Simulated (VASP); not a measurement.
# Ti2AlC (P6_3/mmc) in VASP: a series of runs

Ti2AlC is run at these levels: PBEsol; tasks: single point, relaxation of cell and atoms.

Everything below comes from runs of VASP 6.6.1. Logs are shortened: lines on timing, memory, paths and dates and some standing lists are left out, and cuts for length are marked.

## (1) The cell of the first run

Symmetry: P6_3/mmc, No. 194, hexagonal system. The conventional cell has a = 2.992 Å, b = 2.992 Å, c = 13.759 Å, α = 90.00°, β = 90.00°, γ = 120.00°. Within 2.7 Å of Ti (site symmetry 3m) lie 3 C at 2.07 Å. Al (site symmetry -6m2) has 6 Ti at 2.87 Å and 6 Al at 2.99 Å within 3.8 Å. Within 2.7 Å of C (site symmetry -3m) lie 6 Ti at 2.07 Å.

## (2) Single point, PBEsol (biaxial strain in the a-b plane: -1.5 %)

File INCAR:

```
SYSTEM = Ti2AlC
ALGO = Normal
EDIFF = 1E-6
ENCUT = 520
GGA = PS
ISIF = 2
ISMEAR = 0
LASPH = .TRUE.
LCHARG = .FALSE.
LREAL = .FALSE.
LWAVE = .FALSE.
NBANDS = 41
NELM = 60
PREC = Accurate
SIGMA = 0.1
```

File KPOINTS:

```
k-points
0
G
  12 12 4
  0 0 0
```

File POSCAR:

```
Ti2AlC
1.0
    2.9923412362      0.0000000000      0.0000000000
   -1.4961706181      2.5914435273      0.0000000000
    0.0000000000      0.0000000000     13.7592287230
Ti Al C
4 2 2
Direct
    0.3333333333      0.6666666667      0.0832777513
    0.6666666667      0.3333333333      0.5832777513
    0.6666666667      0.3333333333      0.9167222487
    0.3333333333      0.6666666667      0.4167222487
    0.3333333333      0.6666666667      0.7500000000
    0.6666666667      0.3333333333      0.2500000000
    0.0000000000      0.0000000000      0.0000000000
    0.0000000000      0.0000000000      0.5000000000
```

Potentials or basis: VASP PAW PBE potentials, release 64 (Ti_sv, Al, C).

The run is started by

```console
cat potpaw_PBE.64/Ti_sv/POTCAR potpaw_PBE.64/Al/POTCAR potpaw_PBE.64/C/POTCAR > POTCAR
mpirun -np 1 vasp_std > vasp.out
```

OUTCAR:

```text
SYSTEM = Ti2AlC
   EDIFF = 1E-6
   ENCUT = 520
   GGA = PS
   ISIF = 2
   ISMEAR = 0
   LASPH = .TRUE.
   LREAL = .FALSE.
   NELM = 60
   PREC = Accurate

 ion  position               nearest neighbor table
   1  0.333  0.667  0.083-   7 2.07   7 2.07   7 2.07   3 2.87   3 2.87   3 2.87   6 2.87   6 2.87
                             6 2.87
   2  0.667  0.333  0.583-   8 2.07   8 2.07   8 2.07   4 2.87   4 2.87   4 2.87   5 2.87   5 2.87
                             5 2.87
   3  0.667  0.333  0.917-   7 2.07   7 2.07   7 2.07   1 2.87   1 2.87   1 2.87   5 2.87   5 2.87
                             5 2.87
   4  0.333  0.667  0.417-   8 2.07   8 2.07   8 2.07   2 2.87   2 2.87   2 2.87   6 2.87   6 2.87
                             6 2.87
   5  0.333  0.667  0.750-   2 2.87   3 2.87   2 2.87   3 2.87   2 2.87   3 2.87
   6  0.667  0.333  0.250-   1 2.87   4 2.87   1 2.87   4 2.87   1 2.87   4 2.87
   7  0.000  0.000  0.000-   1 2.07   3 2.07   1 2.07   3 2.07   3 2.07   1 2.07
   8  0.000  0.000  0.500-   2 2.07   4 2.07   4 2.07   2 2.07   2 2.07   4 2.07

  LATTYP: Found a hexagonal cell.
 ALAT       =     2.9923412362
 C/A-ratio  =     4.5981482849

  Lattice vectors:

 A1 = (   2.9923412362,   0.0000000000,   0.0000000000)
 A2 = (  -1.4961706181,   2.5914435273,   0.0000000000)
 A3 = (   0.0000000000,   0.0000000000,  13.7592287230)

Analysis of symmetry for initial positions (statically):
=====================================================================
 Subroutine PRICEL returns:
 Original cell was already a primitive cell.

 Routine SETGRP: Setting up the symmetry group for a
 hexagonal supercell.

 Subroutine GETGRP returns: Found 24 space group operations
 (whereof 12 operations were pure point group operations)
 out of a pool of 24 trial point group operations.

The static configuration has the point symmetry D_3d.
 The point group associated with its full space group is D_6h.

Analysis of symmetry for dynamics (positions and initial velocities):
=====================================================================
 Subroutine PRICEL returns:
 Original cell was already a primitive cell.

 Routine SETGRP: Setting up the symmetry group for a
 hexagonal supercell.

 Subroutine GETGRP returns: Found 24 space group operations
 (whereof 12 operations were pure point group operations)
 out of a pool of 24 trial point group operations.

The dynamic configuration has the point symmetry D_3d.
 The point group associated with its full space group is D_6h.

 Subroutine INISYM returns: Found 24 space group operations
 (whereof 12 operations are pure point group operations),
 and found     1 'primitive' translations

----------------------------------------------------------------------------------------

                                     Primitive cell

  volume of cell :     106.6957

  direct lattice vectors                    reciprocal lattice vectors
     2.992341236  0.000000000  0.000000000     0.334186485  0.192942657  0.000000000
    -1.496170618  2.591443527  0.000000000     0.000000000  0.385885314  0.000000000
     0.000000000  0.000000000 13.759228723     0.000000000  0.000000000  0.072678492

  length of vectors
     2.992341236  2.992341236 13.759228723     0.385885314  0.385885314  0.072678492

  position of ions in fractional coordinates (direct lattice)
     0.333333333  0.666666667  0.083277751
     0.666666667  0.333333333  0.583277751
     0.666666667  0.333333333  0.916722249
     0.333333333  0.666666667  0.416722249
     0.333333333  0.666666667  0.750000000
     0.666666667  0.333333333  0.250000000
     0.000000000  0.000000000  0.000000000
     0.000000000  0.000000000  0.500000000

  ion indices of the primitive-cell ions
   primitive index   ion index
                 1           1
                 2           2
                 3           3
                 4           4
                 5           5
                 6           6
                 7           7
                 8           8

[... 54 lines left out ...]

 E-fermi :   8.3443     XC(G=0): -11.6895

 val. band max:        8.3219047048   @ k =   0.2500   0.1667   0.2500
 cond. band min:       8.3510194249   @ k =   0.2500   0.0833   0.0000
 fundamental gap:      0.0291147202
 Fermi energy:         8.3443030402

 k-point     1 :       0.0000    0.0000    0.0000
  band No.  band energies     occupation
      1     -47.8485      2.00000
      2     -47.8484      2.00000
      3     -47.7657      2.00000
      4     -47.7656      2.00000
      5     -24.5317      2.00000
      6     -24.5293      2.00000
[... 33 lines left out ...]
     40      11.1458      0.00000
     41      11.1893      0.00000

 k-point     2 :       0.0833   -0.0000    0.0000
  band No.  band energies     occupation
      1     -47.8430      2.00000
      2     -47.8429      2.00000
      3     -47.7627      2.00000
      4     -47.7626      2.00000
      5     -24.5228      2.00000
      6     -24.5206      2.00000
[... 33 lines left out ...]
     40      11.2286      0.00000
     41      11.2572      0.00000

 k-point     3 :       0.1667   -0.0000    0.0000
  band No.  band energies     occupation
      1     -47.8276      2.00000
      2     -47.8276      2.00000
      3     -47.7545      2.00000
      4     -47.7545      2.00000
      5     -24.4993      2.00000
      6     -24.4973      2.00000
[... 33 lines left out ...]
     40      11.2968      0.00000
     41      11.3821      0.00000

 k-point     4 :       0.2500   -0.0000    0.0000
  band No.  band energies     occupation
      1     -47.8059      2.00000
      2     -47.8059      2.00000
      3     -47.7441      2.00000
      4     -47.7440      2.00000
      5     -24.4712      2.00000
      6     -24.4698      2.00000
[... 825 lines left out ...]
     40      11.3135      0.00000
     41      11.4021      0.00000

 k-point    23 :       0.2500   -0.0000    0.2500
  band No.  band energies     occupation
      1     -47.8059      2.00000
      2     -47.8059      2.00000
      3     -47.7441      2.00000
      4     -47.7440      2.00000
      5     -24.4710      2.00000
      6     -24.4700      2.00000
[... 33 lines left out ...]
     40      11.3323      0.00000
     41      11.5287      0.00000

 k-point    24 :       0.3333   -0.0000    0.2500
  band No.  band energies     occupation
      1     -47.7828      2.00000
      2     -47.7828      2.00000
      3     -47.7349      2.00000
      4     -47.7349      2.00000
      5     -24.4574      2.00000
      6     -24.4568      2.00000
[... 33 lines left out ...]
     40      11.3388      0.00000
     41      11.5721      0.00000

 [... further k-points ...]
[... 5 lines left out ...]
  --------------------------------------------------------------------------------------
  -------------------------------------------------------------------------------------
  Total        3.8107034      3.8107034     -0.1343167      0.0000000      0.0000000      0.0000000
  in kB       57.2227570     57.2227570     -2.0169435      0.0000000      0.0000000      0.0000000
  external PRESSURE =      37.4761902 kB  Pullay stress =       0.0000000 kB

 VOLUME and BASIS-vectors are now :
 -----------------------------------------------------------------------------
  energy-cutoff  :      520.00
  volume of cell :      106.70
      direct lattice vectors                 reciprocal lattice vectors
     2.992341236  0.000000000  0.000000000     0.334186485  0.192942657  0.000000000
    -1.496170618  2.591443527  0.000000000     0.000000000  0.385885314  0.000000000
     0.000000000  0.000000000 13.759228723     0.000000000  0.000000000  0.072678492

 POSITION                                       TOTAL-FORCE (eV/Angst)
 -----------------------------------------------------------------------------------
     -0.00000      1.72763      1.14584         0.000000     -0.000000      0.104566
      1.49617      0.86381      8.02545        -0.000000     -0.000000      0.104566
      1.49617      0.86381     12.61339         0.000000      0.000000     -0.104566
     -0.00000      1.72763      5.73378         0.000000      0.000000     -0.104566
     -0.00000      1.72763     10.31942         0.000000     -0.000000      0.000000
      1.49617      0.86381      3.43981        -0.000000      0.000000      0.000000
      0.00000      0.00000      0.00000        -0.000000      0.000000      0.000000
      0.00000      0.00000      6.87961        -0.000000      0.000000      0.000000
 -----------------------------------------------------------------------------------
    total drift:                               -0.000000      0.000000     -0.000000

  FREE ENERGIE OF THE ION-ELECTRON SYSTEM (eV)
  ---------------------------------------------------
  free  energy   TOTEN  =       -66.8188638195 eV

  energy  without entropy=      -66.8068490162  energy(sigma->0) =      -66.81285642
```

It took 2.2 min on 1 thread of Intel Xeon 6975P-C (Granite Rapids), shared host; peak memory 0.36 GiB.

Results:

```
Free energy            : -66.8189 eV
Pressure               : 3.7 GPa
Largest force          : 0.105 eV/Å
Band gap on the k mesh : zero (band 31 reaches 9.34 eV, above the bottom of band 32 at 7.52 eV)
```

Forces in eV/Å, atoms in the order of the input:
```
Ti   0.000  0.000  0.105
Ti   0.000  0.000  0.105
Ti   0.000  0.000 -0.105
Ti   0.000  0.000 -0.105
Al   0.000  0.000  0.000
Al   0.000  0.000  0.000
C    0.000  0.000  0.000
C    0.000  0.000  0.000
```

Stress tensor (GPa, compression positive):
```
 5.72  0.00  0.00
 0.00  5.72  0.00
 0.00  0.00 -0.20
```

Caveat: the cell differs from its parent crystal (biaxial strain in the a-b plane: -1.5 %); the PAW data sets were made with another functional, which shifts forces and pressure a little.

## (3) Single point, PBEsol (biaxial strain in the a-b plane: +1.5 %)

File INCAR:

```
PREC = Accurate
ENCUT = 520
EDIFF = 1E-6
ISMEAR = 0
SIGMA = 0.1
LREAL = False
LASPH = True
NELM = 60
ALGO = Normal
ISIF = 2
LWAVE = False
LCHARG = True
GGA = PS
LELF = True
LVHAR = True
NBANDS = 41
```

File KPOINTS:

```
regular mesh
0
Gamma
  12 12 4
```

Edit POSCAR of step 2 so:

```diff
@@ -2,5 +2,5 @@
 1.0
-    2.9923412362      0.0000000000      0.0000000000
-   -1.4961706181      2.5914435273      0.0000000000
-    0.0000000000      0.0000000000     13.7592287230
+    3.0834785327      0.0000000000      0.0000000000
+   -1.5417392663      2.6703707413      0.0000000000
+    0.0000000000      0.0000000000     13.5137717190
 Ti Al C
```

Potentials or basis: VASP PAW PBE potentials, release 64 (Ti_sv, Al, C).

The run is started by

```console
cat potpaw_PBE.64/Ti_sv/POTCAR potpaw_PBE.64/Al/POTCAR potpaw_PBE.64/C/POTCAR > POTCAR
mpirun -np 1 vasp_std > vasp.out
```

Wall time 2.2 min (1 thread of Intel Xeon 6975P-C (Granite Rapids), shared host); peak memory 0.37 GiB.

It converged, with:

* Free energy: -66.8267 eV
* Pressure: -3.1 GPa
* Largest force: 0.049 eV/Å
* Band gap on the k mesh: zero (band 31 reaches 8.75 eV, above the bottom of band 32 at 7.08 eV)

Forces on the atoms (eV/Å):
```
Ti   0.000  0.000 -0.049
Ti   0.000  0.000 -0.049
Ti   0.000  0.000  0.049
Ti   0.000  0.000  0.049
Al   0.000  0.000  0.000
Al   0.000  0.000  0.000
C    0.000  0.000  0.000
C    0.000  0.000  0.000
```

Stress tensor (GPa, compression positive):
```
-4.93  0.00  0.00
 0.00 -4.93  0.00
 0.00  0.00  0.52
```

Levels at points of the mesh, in eV from the Fermi level:
| k point | band 30 | band 31 | band 32 | band 33 | band 34 | band 35 |
| --- | --- | --- | --- | --- | --- | --- |
| (0.00, 0.00, 0.00) | 0.88 | 0.88 | 0.88 | 0.90 | 0.90 | 1.83 |
| (0.50, 0.00, 0.00) | -1.22 | -0.69 | -0.68 | 1.72 | 2.16 | 2.22 |
| (0.00, 0.00, 0.50) | 0.76 | 0.89 | 0.89 | 0.89 | 0.89 | 1.85 |
| (0.50, 0.00, 0.50) | -1.22 | -0.69 | -0.69 | 1.96 | 1.96 | 2.33 |

Caveat: the cell differs from its parent crystal (biaxial strain in the a-b plane: +1.5 %); the PAW data sets were made with another functional, which shifts forces and pressure a little.

## (4) Single point, PBEsol

This run uses another cell than the first one, of 13.85 Å³/atom, 1.038 times its volume.

File INCAR:

```
SYSTEM = Ti2AlC
  ALGO = Normal
  EDIFF = 1E-6
  ENCUT = 600
  GGA = PS
  GGA_COMPAT = .False.
  ISIF = 2
  ISMEAR = 0
  LASPH = .True.
  LCHARG = .False.
  LREAL = .False.
  LWAVE = .False.
  NBANDS = 41
  NELM = 120
  PREC = Accurate
  SIGMA = 0.1
```

File KPOINTS:

```
k-points
0
Gamma
  6 6 2
  0 0 0
```

File POSCAR:

```
Ti2AlC
1.0
    3.0574483753      0.0000000000      0.0000000000
   -1.5287241876      2.6478279638      0.0000000000
    0.0000000000      0.0000000000     13.6859801900
Ti Al C
4 2 2
Direct
    0.3333333300      0.6666666700      0.0840131100
    0.6666666700      0.3333333300      0.5840131100
    0.6666666700      0.3333333300      0.9159868900
    0.3333333300      0.6666666700      0.4159868900
    0.3333333300      0.6666666700      0.7500000000
    0.6666666700      0.3333333300      0.2500000000
    0.0000000000      0.0000000000      0.0000000000
    0.0000000000      0.0000000000      0.5000000000
```

The run is started by

```console
cat potpaw_PBE.64/Ti_sv/POTCAR potpaw_PBE.64/Al/POTCAR potpaw_PBE.64/C/POTCAR > POTCAR
mpirun -np 1 vasp_std > vasp.out
```

Run time: 45 s. Hardware: 1 thread of Intel Xeon 6975P-C (Granite Rapids), shared host; peak memory 0.27 GiB.

Results (log left out):

| Property | Result |
| --- | --- |
| Free energy | -66.9210 eV |
| Pressure | -3.2 GPa |
| Largest force | 0.299 eV/Å |
| Band gap on the k mesh | zero (band 31 reaches 8.83 eV, above the bottom of band 32 at 7.20 eV) |

Forces on the atoms (eV/Å):
```
Ti   0.000  0.000 -0.299
Ti   0.000  0.000 -0.299
Ti   0.000  0.000  0.299
Ti   0.000  0.000  0.299
Al   0.000  0.000  0.000
Al   0.000  0.000  0.000
C    0.000  0.000  0.000
C    0.000  0.000  0.000
```

Stress tensor (GPa, compression positive):
```
-3.29  0.00  0.00
 0.00 -3.29  0.00
 0.00  0.00 -2.98
```

Levels at points of the mesh, in eV from the Fermi level:
```
           k point  band 29  band 30  band 31  band 32  band 33  band 34  band 35  band 36
(0.00, 0.00, 0.00)     0.26     0.58     0.80     0.80     0.82     0.82     1.71     1.71
(0.50, 0.00, 0.00)    -1.41    -1.37    -0.79    -0.78     1.57     2.05     2.12     2.34
(0.00, 0.00, 0.50)     0.45     0.45     0.81     0.81     0.81     0.81     1.73     1.73
(0.50, 0.00, 0.50)    -1.38    -1.38    -0.79    -0.79     1.83     1.83     2.22     2.22
```

Caveat: the k points lie up to 0.40 Å⁻¹ apart; the PAW data sets were made with another functional, which shifts forces and pressure a little.

## (5) Relaxation of cell and atoms, PBEsol

This run uses another cell than the first one, of 13.85 Å³/atom, 1.038 times its volume.

File INCAR:

```
SYSTEM = Ti2AlC
ALGO = Normal ; EDIFF = 1E-6
EDIFFG = -0.005 ; ENCUT = 600
GGA = PS ; IBRION = 2
ISIF = 3 ; ISMEAR = 0
LASPH = .TRUE. ; LCHARG = .FALSE.
LREAL = .FALSE. ; LWAVE = .FALSE.
NELM = 100 ; NSW = 100
PREC = Accurate ; SIGMA = 0.1
```

File KPOINTS:

```
k-points
0
G
  12 12 4
  0 0 0
```

POSCAR is that of step 4.

The run is started by

```console
cat potpaw_PBE.64/Ti_sv/POTCAR potpaw_PBE.64/Al/POTCAR potpaw_PBE.64/C/POTCAR > POTCAR
mpirun -np 1 vasp_std > vasp.out
```

It took 42 min on 1 thread of Oxide Virtual Turin-like, shared host; peak memory 0.39 GiB.

It converged, with:

```
Free energy                            : -66.8803 eV
Relaxed volume                         : 13.63 Å³/atom
Relaxed cell                           : a = 3.038 Å, b = 3.038 Å, c = 13.637 Å, α = 90.00°, β = 90.00°, γ = 120.00°
Space group after relaxing (to 0.05 Å) : P6_3/mmc (No. 194)
Energy gained by relaxing              : 3.1 meV/atom
Ionic steps                            : 9
Pressure after relaxing                : 0.0 GPa
Largest force after relaxing           : 0.004 eV/Å
Band gap on the k mesh                 : zero (band 31 reaches 9.05 eV, above the bottom of band 32 at 7.29 eV)
```

Forces in eV/Å, atoms in the order of the input:
```
Ti   0.000  0.000  0.004
Ti   0.000  0.000  0.004
Ti   0.000  0.000 -0.004
Ti   0.000  0.000 -0.004
Al   0.000  0.000  0.000
Al   0.000  0.000  0.000
C    0.000  0.000  0.000
C    0.000  0.000  0.000
```

The path:
```csv
step,energy change (eV),largest force (eV/Å),pressure (GPa),volume (Å³)
1,0.0000,0.3565,-3.16,110.80
2,0.0199,0.4622,4.73,106.47
3,-0.0242,0.0258,0.04,108.92
4,-0.0242,0.0187,0.07,108.88
5,-0.0246,0.0107,0.10,108.92
6,-0.0246,0.0078,0.10,108.94
7,-0.0246,0.0081,-0.06,109.07
8,-0.0247,0.0076,-0.02,109.00
9,-0.0247,0.0037,0.02,109.00
```

Final structure:
```
Ti Al C
1.0
     3.03805    0.00000    0.00000
    -1.51903    2.63103    0.00000
     0.00000    0.00000   13.63679
Ti Al C
4 2 2
Cartesian
  0.0000 1.7540 1.1363
  1.5190 0.8770 7.9547
  1.5190 0.8770 12.5005
  0.0000 1.7540 5.6821
  0.0000 1.7540 10.2276
  1.5190 0.8770 3.4092
  1.5190 2.6310 0.0000
  1.5190 2.6310 6.8184
```

Levels at points of the mesh, in eV from the Fermi level:
```
           k point  band 28  band 29  band 30  band 31  band 32  band 33  band 34  band 35  band 36  band 37
(0.00, 0.00, 0.00)    -1.35     0.42     0.73     0.94     0.94     0.96     0.96     1.89     1.89     1.94
(0.50, 0.00, 0.00)    -2.14    -1.32    -1.28    -0.70    -0.68     1.69     2.18     2.31     2.54     2.99
(0.00, 0.00, 0.50)    -1.78     0.60     0.60     0.95     0.95     0.95     0.95     1.91     1.91     1.91
(0.50, 0.00, 0.50)    -2.38    -1.29    -1.29    -0.69    -0.69     1.95     1.95     2.41     2.41     3.02
```

Caveat: the PAW data sets were made with another functional, which shifts forces and pressure a little.

## (6) The runs side by side

| task | cell | k mesh | cutoff (eV) | gap on the mesh (eV) | pressure (GPa) | largest force (eV/Å) |
| --- | --- | --- | --- | --- | --- | --- |
| single point | a = 2.992, b = 2.992, c = 13.759 Å, angles 90.0, 90.0, 120.0°, 8 atoms | 12 × 12 × 4 | 520 | none | 3.7 | 0.10 |
| single point | a = 3.083, b = 3.083, c = 13.514 Å, angles 90.0, 90.0, 120.0°, 8 atoms | 12 × 12 × 4 | 520 | none | -3.1 | 0.05 |
| single point | a = 3.057, b = 3.057, c = 13.686 Å, angles 90.0, 90.0, 120.0°, 8 atoms | 6 × 6 × 2 | 600 | none | -3.2 | 0.30 |
| relaxation of cell and atoms | relaxed from a = 3.057, b = 3.057, c = 13.686 Å, angles 90.0, 90.0, 120.0°, 8 atoms | 12 × 12 × 4 | 600 | none | 0.0 | - |

Alike in all rows: level PBEsol; potentials or basis VASP PAW PBE potentials, release 64 (Ti_sv, Al, C); no spin polarisation; smearing gaussian 0.1 eV.

Caveats: some runs use coarse meshes; the PAW data sets were made with another functional, which shifts forces and pressure a little.

Total energies depend on the potentials used, so only differences within one code and one set of settings carry meaning.
